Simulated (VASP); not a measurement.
# TaBeB (P-6m2) in VASP: a series of runs

Runs on TaBeB. Level: r2SCAN. Tasks: single point.

Program: VASP 6.6.1. These are calculated values, not measurements. Logs are shortened: lines on timing, memory, paths and dates and some standing lists are left out, and cuts for length are marked.

## (1) The cell of the first run

Symmetry: P-6m2, No. 187, hexagonal system. Conventional cell: a = 3.392 Å, b = 3.392 Å, c = 3.157 Å, α = 90.00°, β = 90.00°, γ = 120.00°. Ta (site symmetry -6m2) has 6 B at 2.52 Å and 6 Be at 2.52 Å and 2 Ta at 3.16 Å within 3.3 Å. Be (site symmetry -6m2) has 3 B at 1.96 Å and 6 Ta at 2.52 Å within 2.6 Å. B (site symmetry -6m2) has 3 Be at 1.96 Å and 6 Ta at 2.52 Å within 2.6 Å.

## (2) Single point, r2SCAN (biaxial strain in the a-b plane: +4.5 %)

File POSCAR:

```
TaBeB
1.0
    3.3924941769      0.0000000000      0.0000000000
   -1.6962470884      2.9379861394      0.0000000000
    0.0000000000      0.0000000000      3.1567256042
Ta Be B
1 1 1
Direct
    0.3333333333      0.6666666667      0.0000000000
    0.6666666667      0.3333333333      0.5000000000
    0.0000000000      0.0000000000      0.5000000000
```

File INCAR.step1:

```
SYSTEM = TaBeB
ALGO     = Normal         ! electronic algorithm
EDIFF    = 1E-4           ! SCF threshold, eV
ENCUT    = 520            ! plane-wave cutoff, eV
GGA      = PE             ! functional
ISMEAR   = 0              ! smearing method
LASPH    = .TRUE.         ! aspherical terms in the spheres
LCHARG   = .FALSE.        ! write CHGCAR
LREAL    = .FALSE.        ! projectors in reciprocal space
LWAVE    = .TRUE.         ! write WAVECAR
NBANDS   = 15             ! bands
NELM     = 60             ! most SCF steps
PREC     = Accurate       ! precision mode
SIGMA    = 0.1            ! smearing width, eV
```

File INCAR.step2:

```
SYSTEM = TaBeB
ALGO     = Normal         ! electronic algorithm
EDIFF    = 1E-6           ! SCF threshold, eV
ENCUT    = 520            ! plane-wave cutoff, eV
ISIF     = 2              ! what is computed and relaxed
ISMEAR   = 0              ! smearing method
ISTART   = 1            
LASPH    = .TRUE.         ! aspherical terms in the spheres
LCHARG   = .TRUE.         ! write CHGCAR
LELF     = .TRUE.         ! ELF
LMIXTAU  = .TRUE.       
LREAL    = .FALSE.        ! projectors in reciprocal space
LVHAR    = .TRUE.       
LWAVE    = .FALSE.        ! write WAVECAR
METAGGA  = R2SCAN         ! meta-GGA
NBANDS   = 15             ! bands
NELM     = 60             ! most SCF steps
PREC     = Accurate       ! precision mode
SIGMA    = 0.1            ! smearing width, eV
```

File KPOINTS:

```
k-points
0
G
  15 15 14
  0 0 0
```

Potentials or basis: VASP PAW PBE potentials, release 64 (Ta_pv, Be, B).

Run with:

```console
$ cat potpaw_PBE.64/Ta_pv/POTCAR potpaw_PBE.64/Be/POTCAR potpaw_PBE.64/B/POTCAR > POTCAR
$ cp INCAR.step1 INCAR
$ mpirun -np 1 vasp_std > vasp.out
$ cp INCAR.step2 INCAR
$ mpirun -np 1 vasp_std > vasp.out
```

OUTCAR:

```text
SYSTEM = TaBeB
   EDIFF = 1E-6
   ENCUT = 520
   ISIF = 2
   ISMEAR = 0
   ISTART = 1
   LASPH = .TRUE.
   LREAL = .FALSE.
   METAGGA = R2SCAN
   NELM = 60
   PREC = Accurate

 ion  position               nearest neighbor table
   1  0.333  0.667  0.000-   3 2.52   3 2.52   2 2.52   2 2.52   2 2.52   2 2.52   3 2.52   3 2.52
                             3 2.52   3 2.52   2 2.52   2 2.52
   2  0.667  0.333  0.500-   3 1.96   3 1.96   3 1.96   1 2.52   1 2.52   1 2.52   1 2.52   1 2.52
                             1 2.52
   3  0.000  0.000  0.500-   2 1.96   2 1.96   2 1.96   1 2.52   1 2.52   1 2.52   1 2.52   1 2.52
                             1 2.52

  LATTYP: Found a hexagonal cell.
 ALAT       =     3.3924941769
 C/A-ratio  =     0.9305028807

  Lattice vectors:

 A1 = (   3.3924941769,   0.0000000000,   0.0000000000)
 A2 = (  -1.6962470884,   2.9379861394,   0.0000000000)
 A3 = (   0.0000000000,   0.0000000000,   3.1567256042)

Analysis of symmetry for initial positions (statically):
=====================================================================
 Subroutine PRICEL returns:
 Original cell was already a primitive cell.

 Routine SETGRP: Setting up the symmetry group for a
 hexagonal supercell.

 Subroutine GETGRP returns: Found 12 space group operations
 (whereof 12 operations were pure point group operations)
 out of a pool of 24 trial point group operations.

The static configuration has the point symmetry D_3h.

Analysis of symmetry for dynamics (positions and initial velocities):
=====================================================================
 Subroutine PRICEL returns:
 Original cell was already a primitive cell.

 Routine SETGRP: Setting up the symmetry group for a
 hexagonal supercell.

 Subroutine GETGRP returns: Found 12 space group operations
 (whereof 12 operations were pure point group operations)
 out of a pool of 24 trial point group operations.

The dynamic configuration has the point symmetry D_3h.

 Subroutine INISYM returns: Found 12 space group operations
 (whereof 12 operations are pure point group operations),
 and found     1 'primitive' translations

----------------------------------------------------------------------------------------

                                     Primitive cell

  volume of cell :      31.4634

  direct lattice vectors                    reciprocal lattice vectors
     3.392494177  0.000000000  0.000000000     0.294768376  0.170184601  0.000000000
    -1.696247088  2.937986139  0.000000000     0.000000000  0.340369203  0.000000000
     0.000000000  0.000000000  3.156725604     0.000000000  0.000000000  0.316783948

  length of vectors
     3.392494177  3.392494177  3.156725604     0.340369203  0.340369203  0.316783948

  position of ions in fractional coordinates (direct lattice)
     0.333333333  0.666666667  0.000000000
     0.666666667  0.333333333  0.500000000
     0.000000000  0.000000000  0.500000000

  ion indices of the primitive-cell ions
   primitive index   ion index
                 1           1
                 2           2
                 3           3

----------------------------------------------------------------------------------------

 KPOINTS: k-points

Automatic generation of k-mesh.
 Grid dimensions read from file:
 generate k-points for:   15   15   14

 Generating k-lattice:

  Cartesian coordinates                     Fractional coordinates (reciprocal lattice)
     0.019651225  0.011345640  0.000000000     0.066666667  0.000000000  0.000000000
     0.000000000  0.022691280  0.000000000     0.000000000  0.066666667  0.000000000
     0.000000000  0.000000000  0.022627425     0.000000000  0.000000000  0.071428571

  Length of vectors
     0.022691280  0.022691280  0.022627425

  Shift w.r.t. Gamma in fractional coordinates (k-lattice)
     0.000000000  0.000000000  0.000000000

 Subroutine IBZKPT returns following result:
 ===========================================

 Found    216 irreducible k-points:

 Following reciprocal coordinates:
            Coordinates               Weight
  0.000000  0.000000  0.000000      1.000000
  0.066667 -0.000000  0.000000      6.000000
  0.133333 -0.000000  0.000000      6.000000
  0.200000 -0.000000  0.000000      6.000000
  0.266667 -0.000000  0.000000      6.000000
  0.333333 -0.000000  0.000000      6.000000
[... 16 lines left out ...]
  0.333333  0.200000  0.000000     12.000000
  0.400000  0.200000  0.000000      6.000000
 [... further k-points ...]
   k-points           NKPTS =    216   k-points in BZ     NKDIM =    216   number of bands    NBANDS=     15
   number of dos      NEDOS =    301   number of ions     NIONS =      3
   total plane-waves  NPLWV =  18816
   dimension x,y,z NGX =    28 NGY =   28 NGZ =   24
   dimension x,y,z NGXF=    56 NGYF=   56 NGZF=   48
   ions per type =               1   1   1
   NGX,Y,Z   is equivalent  to a cutoff of  13.72, 13.72, 12.64 a.u.
   NGXF,Y,Z  is equivalent  to a cutoff of  27.44, 27.44, 25.28 a.u.
 SYSTEM =  TaBeB
   PREC   = accura    normal or accurate (medium, high low for compatibility)
   ISTART =      1    job   : 0-new  1-cont  2-samecut
   ICHARG =      0    charge: 1-file 2-atom 10-const
   ISPIN  =      1    spin polarized calculation?
   LNONCOLLINEAR =      F non collinear calculations
   LSORBIT =      F    spin-orbit coupling
   LASPH  =      T    aspherical Exc in radial PAW
   ENCUT  =  520.0 eV  38.22 Ry    6.18 a.u.   6.31  6.31  5.87*2*pi/ulx,y,z
   NELM   =     60;   NELMIN=  2; NELMDL=  0     # of ELM steps
   EDIFF  = 0.1E-05   stopping-criterion for ELM
   LREAL  =      F    real-space projection
   EDIFFG = 0.1E-04   stopping-criterion for IOM
   NSW    =      0    number of steps for IOM
   IBRION =     -1    ionic relax: 0-MD 1-quasi-New 2-CG
   NFREE  =      0    steps in history (QN), initial steepest desc. (CG)
   ISIF   =      2    stress and relaxation
   ISYM   =      2    0-nonsym 1-usesym 2-fastsym
   POTIM  = 0.5000    time-step for ionic-motion
   TEBEG  =    0.0;   TEEND  =   0.0 temperature during run
   PSTRESS=    0.0 pullay stress
   NELECT =      16.0000    total number of electrons
   NUPDOWN=      -1.0000    fix difference up-down
   EMIN   =  10.00;   EMAX   =-10.00  energy-range for DOS
   EFERMI =   0.00;   METHOD = LEGACY
   ISMEAR =     0;   SIGMA  =   0.10  broadening in eV -4-tet -1-fermi 0-gaus
   EFERMI_NEDOS =   21; number of points for ismear=-14 and -15
   IALGO  =     38    algorithm
   IMIX   =      4    mixing-type and parameters
     AMIX     =   0.40;   BMIX     =  1.00
     AMIX_MAG =   1.60;   BMIX_MAG =  1.00
  volume/ion in A,a.u.               =      10.49        70.78
  Fermi-wavevector in a.u.,A,eV,Ry     =   1.306711  2.469326 23.231867  1.707494
  Thomas-Fermi vector in A             =   2.437495
   LORBIT       =      0    0 simple, 1 ext, 2 COOP (PROOUT), +10 PAW based schemes
   METAGGA = R2SCAN    functional components
   LHFCALC =     F    Hartree Fock is set to
   AEXX    =    0.0000 exact exchange contribution
   IVDW    =     0    specifies the selected vdW correction
   LEPSILON=     F    determine dielectric tensor
   LRPA    =     F    only Hartree local field effects (RPA)
 non-spin polarized calculation
 Gauss-broadening in eV      SIGMA  =   0.10
  energy-cutoff  :      520.00
  volume of cell :       31.46
 maximum number of plane-waves:       862
 NGX is ok and might be reduce to    28
   NGX = 13   NGY = 13   NGZ = 11

 number of electron      15.9999999 magnetization

 Free energy of the ion-electron system (eV)
  ---------------------------------------------------
  ext. energy  EPLUGINS =         0.00000000
  ---------------------------------------------------
  free energy    TOTEN  =       -62.22587997 eV

  energy without entropy =      -62.22472340  energy(sigma->0) =      -62.22530169

 E-fermi :   6.6284     XC(G=0): -13.2564

 val. band max:        6.5579298246   @ k =   0.0667   0.0667   0.3571
 cond. band min:       6.6679371383   @ k =   0.3333   0.2667   0.0000
 fundamental gap:      0.1100073137
 Fermi energy:         6.6284439891

 k-point     1 :       0.0000    0.0000    0.0000
  band No.  band energies     occupation
      1     -29.0349      2.00000
      2     -29.0349      2.00000
      3     -29.0069      2.00000
      4      -5.6480      2.00000
      5       3.5966      2.00000
      6       3.5966      2.00000
      7       3.9836      2.00000
      8       7.0591      0.00000
      9       9.4292      0.00000
     10       9.4292      0.00000
     11      11.5947      0.00000
     12      11.5947      0.00000
     13      11.7141      0.00000
     14      13.9635      0.00000
     15      13.9635      0.00000

 k-point     2 :       0.0667   -0.0000    0.0000
  band No.  band energies     occupation
      1     -29.0465      2.00000
      2     -29.0377      2.00000
      3     -29.0054      2.00000
      4      -5.5630      2.00000
      5       3.4157      2.00000
      6       3.6450      2.00000
      7       4.0140      2.00000
      8       6.8080      0.01112
      9       9.3971      0.00000
     10       9.7606      0.00000
     11      11.1401      0.00000
     12      11.3036      0.00000
     13      11.9983      0.00000
     14      14.3753      0.00000
     15      14.4115      0.00000
[... 365 lines left out ...]
      3     -28.9699      2.00000
      4      -2.3749      2.00000
      5      -0.0473      2.00000
      6       1.8753      2.00000
      7       5.0251      2.00000
      8       6.4199      1.99682
      9       7.2647      0.00000
     10       8.7011      0.00000
     11       9.8344      0.00000
     12      14.0981      0.00000
     13      15.8024      0.00000
     14      17.2956      0.00000
     15      17.3369      0.00000

 k-point    24 :       0.4000    0.2000    0.0000
  band No.  band energies     occupation
      1     -29.2651      2.00000
      2     -29.1553      2.00000
      3     -28.9686      2.00000
      4      -2.0607      2.00000
      5      -0.3429      2.00000
      6       1.7705      2.00000
      7       5.0246      2.00000
      8       6.5419      1.77888
      9       7.1446      0.00000
     10       8.9044      0.00000
     11       9.5611      0.00000
     12      14.1313      0.00000
     13      16.1992      0.00000
     14      16.9386      0.00000
     15      17.7623      0.00000

 [... further k-points ...]

------------------------ aborting loop because EDIFF is reached ----------------------------------------

  FORCE on cell =-STRESS in cart. coord.  units (eV):
  Direction    XX          YY          ZZ          XY          YZ          ZX
  --------------------------------------------------------------------------------------
  -------------------------------------------------------------------------------------
  Total       -4.0009367     -4.0009367      0.5606879     -0.0000000     -0.0000000      0.0000000
  in kB     -203.7354385   -203.7354385     28.5513142     -0.0000000     -0.0000000      0.0000000
  external PRESSURE =    -126.3065209 kB  Pullay stress =       0.0000000 kB

 VOLUME and BASIS-vectors are now :
 -----------------------------------------------------------------------------
  energy-cutoff  :      520.00
  volume of cell :       31.46
      direct lattice vectors                 reciprocal lattice vectors
     3.392494177  0.000000000  0.000000000     0.294768376  0.170184601  0.000000000
    -1.696247088  2.937986139  0.000000000     0.000000000  0.340369203  0.000000000
     0.000000000  0.000000000  3.156725604     0.000000000  0.000000000  0.316783948

 POSITION                                       TOTAL-FORCE (eV/Angst)
 -----------------------------------------------------------------------------------
     -0.00000      1.95866      0.00000         0.000000      0.000000      0.000000
      1.69625      0.97933      1.57836        -0.000000      0.000000      0.000000
      0.00000      0.00000      1.57836        -0.000000     -0.000000      0.000000
 -----------------------------------------------------------------------------------
    total drift:                               -0.000000      0.000000     -0.000000

  FREE ENERGIE OF THE ION-ELECTRON SYSTEM (eV)
  ---------------------------------------------------
  free  energy   TOTEN  =       -62.2258799659 eV

  energy  without entropy=      -62.2247234045  energy(sigma->0) =      -62.22530169
```

Wall time 3.5 min (1 thread of Intel Xeon Platinum 8488C (Sapphire Rapids), shared host); peak memory 0.25 GiB.

Results:

```yaml
Free_energy: -62.2259 eV
Pressure: -12.6 GPa
Band_gap_on_the_k_mesh: zero (band 8 reaches 7.37 eV, above the bottom of band 9 at 6.10 eV)
```

Caveat: the cell differs from its parent crystal (biaxial strain in the a-b plane: +4.5 %); the PAW data sets were made with another functional, which shifts forces and pressure a little; spin-orbit coupling is left out, which moves the levels of the heavy elements.

## (3) Single point, r2SCAN (biaxial strain in the a-b plane: +4.5 %, then relaxed in part)

Changes to POSCAR since step 2:

```diff
@@ -4,3 +4,3 @@
    -1.6962470884      2.9379861394      0.0000000000
-    0.0000000000      0.0000000000      3.1567256042
+    0.0000000000      0.0000000000      3.1731242399
 Ta Be B
```

File INCAR.step1:

```
SYSTEM = TaBeB
ALGO = Normal ; EDIFF = 1E-4
ENCUT = 520 ; GGA = PE
ISMEAR = 0 ; LASPH = .TRUE.
LCHARG = .FALSE. ; LREAL = .FALSE.
LWAVE = .TRUE. ; NBANDS = 15
NELM = 100 ; PREC = Accurate
SIGMA = 0.1
```

File INCAR.step2:

```
SYSTEM = TaBeB
ALGO = Normal ; EDIFF = 1E-6
ENCUT = 520 ; ISIF = 2
ISMEAR = 0 ; ISTART = 1
LASPH = .TRUE. ; LCHARG = .FALSE.
LMIXTAU = .TRUE. ; LREAL = .FALSE.
LWAVE = .FALSE. ; METAGGA = R2SCAN
NBANDS = 15 ; NELM = 100
PREC = Accurate ; SIGMA = 0.1
```

KPOINTS is that of step 2.

Potentials or basis: VASP PAW PBE potentials, release 64 (Ta_pv, Be, B).

Run with:

```console
$ cat potpaw_PBE.64/Ta_pv/POTCAR potpaw_PBE.64/Be/POTCAR potpaw_PBE.64/B/POTCAR > POTCAR
$ cp INCAR.step1 INCAR
$ mpirun -np 1 vasp_std > vasp.out
$ cp INCAR.step2 INCAR
$ mpirun -np 1 vasp_std > vasp.out
```

Run time: 3.3 min. Hardware: 1 thread of Intel Xeon Platinum 8488C (Sapphire Rapids), shared host; peak memory 0.25 GiB.

The run converged. Its results:

| Property | Result |
| --- | --- |
| Free energy | -62.2276 eV |
| Pressure | -13.7 GPa |
| Band gap on the k mesh | zero (band 8 reaches 7.28 eV, above the bottom of band 9 at 6.09 eV) |

Stress tensor (GPa, compression positive):
```
-20.86   0.00   0.00
  0.00 -20.86   0.00
  0.00   0.00   0.51
```

Levels at points of the mesh, in eV from the Fermi level:
```
           k point  band 6  band 7  band 8  band 9  band 10  band 11
(0.00, 0.00, 0.00)   -2.99   -2.63    0.36    2.76     2.76     4.95
(0.00, 0.00, 0.50)   -1.31   -1.31    0.13    0.13     0.98     0.98
```

Caveat: the cell differs from its parent crystal (biaxial strain in the a-b plane: +4.5 %, then relaxed in part); the PAW data sets were made with another functional, which shifts forces and pressure a little; spin-orbit coupling is left out, which moves the levels of the heavy elements.

[end of part 1 of 2]
